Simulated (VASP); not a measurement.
# GaN (P6_3mc) in VASP: further runs

One crystal, GaN, is run at these levels: PBEsol+D3(BJ), PBEsol, r2SCAN+rVV10; tasks: single point.

Program: VASP 6.6.1. These are calculated values, not measurements. Logs are shortened: lines on timing, memory, paths and dates and some standing lists are left out, and cuts for length are marked.

**What was measured.**

From “Studying electronic properties in GaN without electrical contacts using γ-γ vs e−-γ Perturbed Angular Correlations”, 2019, pmc:6823545, for a bulk crystal of GaN: band gap 3.503 ± 0.005 eV (direct).

The results are compared with them further down.

## 1. The crystal as given

It takes space group P6_3mc (No. 186, hexagonal). The conventional cell has a = 3.168 Å, b = 3.168 Å, c = 5.161 Å, α = 90.00°, β = 90.00°, γ = 120.00°. Ga (site symmetry 3m) is surrounded by 4 N at 1.94 Å. N (site symmetry 3m) is surrounded by 4 Ga at 1.94 Å.

## 2. Single point, PBEsol+D3(BJ)

INCAR reads:

```
SYSTEM = GaN
PREC = Accurate
ENCUT = 520
EDIFF = 1E-6
ISMEAR = -1
SIGMA = 0.05
LREAL = .FALSE.
LASPH = .TRUE.
NELM = 80
ALGO = Normal
ISIF = 2
LWAVE = .FALSE.
LCHARG = .FALSE.
GGA = PS
IVDW = 12
NBANDS = 26
```

KPOINTS reads:

```
regular mesh
0
G
  10 10 5
  0 0 0
```

POSCAR reads:

```
GaN
1.0
    3.1678733330      0.0000000000      0.0000000000
   -1.5839366665      2.7434587823      0.0000000000
    0.0000000000      0.0000000000      5.1608928290
Ga N
2 2
Direct
    0.6666666667      0.3333333333      0.4992086686
    0.3333333333      0.6666666667     -0.0007913314
    0.6666666667      0.3333333333      0.8757913314
    0.3333333333      0.6666666667      0.3757913314
```

Potentials or basis: VASP PAW PBE potentials, release 64 (Ga_d, N).

Command:

```
$ cat potpaw_PBE.64/Ga_d/POTCAR potpaw_PBE.64/N/POTCAR > POTCAR
$ mpirun -np 1 vasp_std > vasp.out
```

OUTCAR:

```text
SYSTEM = GaN
   PREC = Accurate
   ENCUT = 520
   EDIFF = 1E-6
   ISMEAR = -1
   LREAL = .FALSE.
   LASPH = .TRUE.
   NELM = 80
   ISIF = 2
   GGA = PS
   IVDW = 12
 IVDW          = 12

 ion  position               nearest neighbor table
   1  0.667  0.333  0.499-   4 1.94   4 1.94   4 1.94   3 1.94
   2  0.333  0.667  0.999-   3 1.94   3 1.94   3 1.94   4 1.94
   3  0.667  0.333  0.876-   2 1.94   2 1.94   2 1.94   1 1.94
   4  0.333  0.667  0.376-   1 1.94   1 1.94   1 1.94   2 1.94

  LATTYP: Found a hexagonal cell.
 ALAT       =     3.1678733330
 C/A-ratio  =     1.6291348443

  Lattice vectors:

 A1 = (   3.1678733330,   0.0000000000,   0.0000000000)
 A2 = (  -1.5839366665,   2.7434587823,   0.0000000000)
 A3 = (   0.0000000000,   0.0000000000,   5.1608928290)

Analysis of symmetry for initial positions (statically):
=====================================================================
 Subroutine PRICEL returns:
 Original cell was already a primitive cell.

 Routine SETGRP: Setting up the symmetry group for a
 hexagonal supercell.

 Subroutine GETGRP returns: Found 12 space group operations
 (whereof  6 operations were pure point group operations)
 out of a pool of 24 trial point group operations.

The static configuration has the point symmetry C_3v.
 The point group associated with its full space group is C_6v.

Analysis of symmetry for dynamics (positions and initial velocities):
=====================================================================
 Subroutine PRICEL returns:
 Original cell was already a primitive cell.

 Routine SETGRP: Setting up the symmetry group for a
 hexagonal supercell.

 Subroutine GETGRP returns: Found 12 space group operations
 (whereof  6 operations were pure point group operations)
 out of a pool of 24 trial point group operations.

The dynamic configuration has the point symmetry C_3v.
 The point group associated with its full space group is C_6v.

 Subroutine INISYM returns: Found 12 space group operations
 (whereof  6 operations are pure point group operations),
 and found     1 'primitive' translations

----------------------------------------------------------------------------------------

                                     Primitive cell

  volume of cell :      44.8530

  direct lattice vectors                    reciprocal lattice vectors
     3.167873333  0.000000000  0.000000000     0.315669187  0.182251690  0.000000000
    -1.583936667  2.743458782  0.000000000     0.000000000  0.364503380  0.000000000
     0.000000000  0.000000000  5.160892829     0.000000000  0.000000000  0.193764923

  length of vectors
     3.167873333  3.167873333  5.160892829     0.364503380  0.364503380  0.193764923

  position of ions in fractional coordinates (direct lattice)
     0.666666667  0.333333333  0.499208669
     0.333333333  0.666666667  0.999208669
     0.666666667  0.333333333  0.875791331
     0.333333333  0.666666667  0.375791331

  ion indices of the primitive-cell ions
   primitive index   ion index
                 1           1
                 2           2
                 3           3
                 4           4

----------------------------------------------------------------------------------------

 KPOINTS: regular mesh

Automatic generation of k-mesh.
 Grid dimensions read from file:
 generate k-points for:   10   10    5

 Generating k-lattice:

  Cartesian coordinates                     Fractional coordinates (reciprocal lattice)
     0.031566919  0.018225169  0.000000000     0.100000000  0.000000000  0.000000000
     0.000000000  0.036450338  0.000000000     0.000000000  0.100000000  0.000000000
     0.000000000  0.000000000  0.038752985     0.000000000  0.000000000  0.200000000

  Length of vectors
     0.036450338  0.036450338  0.038752985

  Shift w.r.t. Gamma in fractional coordinates (k-lattice)
     0.000000000  0.000000000  0.000000000

 Subroutine IBZKPT returns following result:
 ===========================================

 Found     42 irreducible k-points:

 Following reciprocal coordinates:
            Coordinates               Weight
  0.000000  0.000000  0.000000      1.000000
  0.100000  0.000000  0.000000      6.000000
  0.200000  0.000000  0.000000      6.000000
  0.300000  0.000000  0.000000      6.000000
  0.400000  0.000000  0.000000      6.000000
  0.500000  0.000000  0.000000      3.000000
[... 16 lines left out ...]
  0.300000  0.100000  0.200000     24.000000
  0.400000  0.100000  0.200000     24.000000
 [... further k-points ...]
   k-points           NKPTS =     42   k-points in BZ     NKDIM =     42   number of bands    NBANDS=     26
   number of dos      NEDOS =    301   number of ions     NIONS =      4
   total plane-waves  NPLWV =  23040
   dimension x,y,z NGX =    24 NGY =   24 NGZ =   40
   dimension x,y,z NGXF=    48 NGYF=   48 NGZF=   80
   ions per type =               2   2
   NGX,Y,Z   is equivalent  to a cutoff of  12.59, 12.59, 12.89 a.u.
   NGXF,Y,Z  is equivalent  to a cutoff of  25.19, 25.19, 25.77 a.u.
 SYSTEM =  GaN
   PREC   = accura    normal or accurate (medium, high low for compatibility)
   ISTART =      0    job   : 0-new  1-cont  2-samecut
   ICHARG =      2    charge: 1-file 2-atom 10-const
   ISPIN  =      1    spin polarized calculation?
   LNONCOLLINEAR =      F non collinear calculations
   LSORBIT =      F    spin-orbit coupling
   LASPH  =      T    aspherical Exc in radial PAW
   ENCUT  =  520.0 eV  38.22 Ry    6.18 a.u.   5.89  5.89  9.60*2*pi/ulx,y,z
   NELM   =     80;   NELMIN=  2; NELMDL= -5     # of ELM steps
   EDIFF  = 0.1E-05   stopping-criterion for ELM
   LREAL  =      F    real-space projection
   EDIFFG = 0.1E-04   stopping-criterion for IOM
   NSW    =      0    number of steps for IOM
   IBRION =     -1    ionic relax: 0-MD 1-quasi-New 2-CG
   NFREE  =      0    steps in history (QN), initial steepest desc. (CG)
   ISIF   =      2    stress and relaxation
   ISYM   =      2    0-nonsym 1-usesym 2-fastsym
   POTIM  = 0.5000    time-step for ionic-motion
   TEBEG  =    0.0;   TEEND  =   0.0 temperature during run
   PSTRESS=    0.0 pullay stress
   NELECT =      36.0000    total number of electrons
   NUPDOWN=      -1.0000    fix difference up-down
   EMIN   =  10.00;   EMAX   =-10.00  energy-range for DOS
   EFERMI =   0.00;   METHOD = LEGACY
   ISMEAR =    -1;   SIGMA  =   0.05  broadening in eV -4-tet -1-fermi 0-gaus
   EFERMI_NEDOS =   21; number of points for ismear=-14 and -15
   IALGO  =     38    algorithm
   IMIX   =      4    mixing-type and parameters
     AMIX     =   0.40;   BMIX     =  1.00
     AMIX_MAG =   1.60;   BMIX_MAG =  1.00
  volume/ion in A,a.u.               =      11.21        75.67
  Fermi-wavevector in a.u.,A,eV,Ry     =   1.521407  2.875042 31.493108  2.314678
  Thomas-Fermi vector in A             =   2.630126
   LORBIT       =      0    0 simple, 1 ext, 2 COOP (PROOUT), +10 PAW based schemes
   GGA     = PS    functional components
   LHFCALC =     F    Hartree Fock is set to
   AEXX    =    0.0000 exact exchange contribution
   IVDW    =    12    specifies the selected vdW correction
   LEPSILON=     F    determine dielectric tensor
   LRPA    =     F    only Hartree local field effects (RPA)
 non-spin polarized calculation
  energy-cutoff  :      520.00
  volume of cell :       44.85
 maximum number of plane-waves:      1220
 NGX is ok and might be reduce to    24
   NGX = 11   NGY = 11   NGZ = 19

 number of electron      36.0000015 magnetization

 Free energy of the ion-electron system (eV)
  ---------------------------------------------------
  ext. energy  EPLUGINS =         0.00000000
  ---------------------------------------------------
  free energy    TOTEN  =       -26.26366206 eV

  energy without entropy =      -26.26366206  energy(sigma->0) =      -26.26366206

 E-fermi :   6.3583     XC(G=0): -12.0040

 val. band max:        5.3913063236   @ k =   0.0000   0.0000   0.0000
 cond. band min:       7.3781874047   @ k =   0.0000   0.0000   0.0000
 fundamental gap:      1.9868810811
 Fermi energy:         6.3582943475

 k-point     1 :       0.0000    0.0000    0.0000
  band No.  band energies     occupation
      1     -10.7491      2.00000
      2      -9.7335      2.00000
      3      -8.0280      2.00000
      4      -8.0116      2.00000
      5      -8.0116      2.00000
      6      -7.9460      2.00000
[... 18 lines left out ...]
     25      17.1485      0.00000
     26      17.1485      0.00000

 k-point     2 :       0.1000    0.0000    0.0000
  band No.  band energies     occupation
      1     -10.6453      2.00000
      2      -9.7055      2.00000
      3      -8.0179      2.00000
      4      -7.9964      2.00000
      5      -7.9817      2.00000
      6      -7.9342      2.00000
[... 18 lines left out ...]
     25      16.7056      0.00000
     26      17.3710      0.00000

 k-point     3 :       0.2000    0.0000    0.0000
  band No.  band energies     occupation
      1     -10.3730      2.00000
      2      -9.6420      2.00000
      3      -7.9844      2.00000
      4      -7.9630      2.00000
      5      -7.9113      2.00000
      6      -7.8702      2.00000
[... 18 lines left out ...]
     25      16.8560      0.00000
     26      17.8468      0.00000

 k-point     4 :       0.3000    0.0000    0.0000
  band No.  band energies     occupation
      1     -10.0507      2.00000
      2      -9.5835      2.00000
      3      -7.9599      2.00000
      4      -7.9387      2.00000
      5      -7.8610      2.00000
      6      -7.8034      2.00000
[... 18 lines left out ...]
     25      16.8085      0.00000
     26      18.5184      0.00000
[... 496 lines left out ...]
      1     -10.0759      2.00000
      2      -9.6220      2.00000
      3      -7.9565      2.00000
      4      -7.9442      2.00000
      5      -7.8915      2.00000
      6      -7.8604      2.00000
[... 18 lines left out ...]
     25      16.5018      0.00000
     26      17.9894      0.00000

 k-point    23 :       0.3000    0.1000    0.2000
  band No.  band energies     occupation
      1      -9.8320      2.00000
      2      -9.5683      2.00000
      3      -7.9516      2.00000
      4      -7.9299      2.00000
      5      -7.8613      2.00000
      6      -7.7973      2.00000
[... 18 lines left out ...]
     25      16.7594      0.00000
     26      18.4268      0.00000

 k-point    24 :       0.4000    0.1000    0.2000
  band No.  band energies     occupation
      1      -9.7045      2.00000
      2      -9.5466      2.00000
      3      -7.9608      2.00000
      4      -7.9225      2.00000
      5      -7.8505      2.00000
      6      -7.7872      2.00000
[... 18 lines left out ...]
     25      17.2756      0.00000
     26      18.8036      0.00000

 [... further k-points ...]

------------------------ aborting loop because EDIFF is reached ----------------------------------------

 Edisp (eV)   -0.90097

 E8    (eV) :    -0.5707

  FORCE on cell =-STRESS in cart. coord.  units (eV):
  Direction    XX          YY          ZZ          XY          YZ          ZX
  --------------------------------------------------------------------------------------
  -------------------------------------------------------------------------------------
  Total      -0.20643    -0.20643    -0.18974     0.00000     0.00000     0.00000
  in kB      -7.37395    -7.37395    -6.77759     0.00000     0.00000     0.00000
  external pressure =       -7.18 kB  Pullay stress =        0.00 kB

 VOLUME and BASIS-vectors are now :
 -----------------------------------------------------------------------------
  energy-cutoff  :      520.00
  volume of cell :       44.85
      direct lattice vectors                 reciprocal lattice vectors
     3.167873333  0.000000000  0.000000000     0.315669187  0.182251690  0.000000000
    -1.583936667  2.743458782  0.000000000     0.000000000  0.364503380  0.000000000
     0.000000000  0.000000000  5.160892829     0.000000000  0.000000000  0.193764923

 POSITION                                       TOTAL-FORCE (eV/Angst)
 -----------------------------------------------------------------------------------
      1.58394      0.91449      2.57636        -0.000000      0.000000     -0.000820
     -0.00000      1.82897      5.15681         0.000000     -0.000000     -0.000820
      1.58394      0.91449      4.51987        -0.000000     -0.000000      0.000820
     -0.00000      1.82897      1.93942         0.000000      0.000000      0.000820
 -----------------------------------------------------------------------------------
    total drift:                               -0.000001     -0.000001     -0.000066

  FREE ENERGIE OF THE ION-ELECTRON SYSTEM (eV)
  ---------------------------------------------------
  free  energy   TOTEN  =       -27.1646317295 eV

  energy  without entropy=      -27.1646317294  energy(sigma->0) =      -27.16463173
```

Run time: 17 s. Hardware: 1 thread of Intel Xeon 6975P-C (Granite Rapids), shared host; peak memory 0.19 GiB.

What came out:

- Free energy: -27.1646 eV
- Pressure: -0.7 GPa
- Band gap on the k mesh: 1.99 eV, direct
- Dispersion energy per atom: -0.225 eV

Caveat: three body term missing; the PAW data sets were made with another functional, which shifts forces and pressure a little.

## 3. Single point, PBEsol

This run uses another cell than the first one, of 11.37 Å³/atom, 1.014 times its volume.

INCAR reads:

```
SYSTEM = GaN
ALGO     = Normal         ! electronic algorithm
EDIFF    = 1E-6           ! SCF threshold, eV
ENCUT    = 520            ! plane-wave cutoff, eV
GGA      = PS             ! functional
ISIF     = 2              ! what is computed and relaxed
ISMEAR   = -1             ! smearing method
LASPH    = .TRUE.         ! aspherical terms in the spheres
LCHARG   = .FALSE.        ! write CHGCAR
LREAL    = .FALSE.        ! projectors in reciprocal space
LWAVE    = .FALSE.        ! write WAVECAR
NBANDS   = 26             ! bands
NELM     = 80             ! most SCF steps
PREC     = Accurate       ! precision mode
SIGMA    = 0.05           ! smearing width, eV
```

KPOINTS reads:

```
k-points
0
G
  10 10 5
  0 0 0
```

POSCAR reads:

```
GaN
1.0
    3.1825722102      0.0000000000      0.0000000000
   -1.5912861051      2.7561883834      0.0000000000
    0.0000000000      0.0000000000      5.1853782082
Ga N
2 2
Direct
    0.6666666667      0.3333333333      0.4991935215
    0.3333333333      0.6666666667     -0.0008064785
    0.6666666667      0.3333333333      0.8758064785
    0.3333333333      0.6666666667      0.3758064785
```

Potentials or basis: VASP PAW PBE potentials, release 64 (Ga_d, N).

Command:

```
$ cat potpaw_PBE.64/Ga_d/POTCAR potpaw_PBE.64/N/POTCAR > POTCAR
$ mpirun -np 1 vasp_std > vasp.out
```

Run time: 18 s. Hardware: 1 thread of Intel Xeon 6975P-C (Granite Rapids), shared host; peak memory 0.18 GiB.

Results (log left out):

| Item | Value |
| --- | --- |
| Free energy | -26.2685 eV |
| Pressure | -0.1 GPa |
| Band gap on the k mesh | 1.89 eV, direct |

Levels at points of the mesh, in eV from the valence-band top:
```csv
k point,band 16,band 17,band 18,band 19,band 20,band 21
"(0.00, 0.00, 0.00)",-0.04,0.00,0.00,1.89,4.21,9.12
"(0.50, 0.00, 0.00)",-2.79,-2.26,-1.01,4.95,5.52,5.95
```

Caveat: the PAW data sets were made with another functional, which shifts forces and pressure a little.

(Part 1 of 2 ends here.)
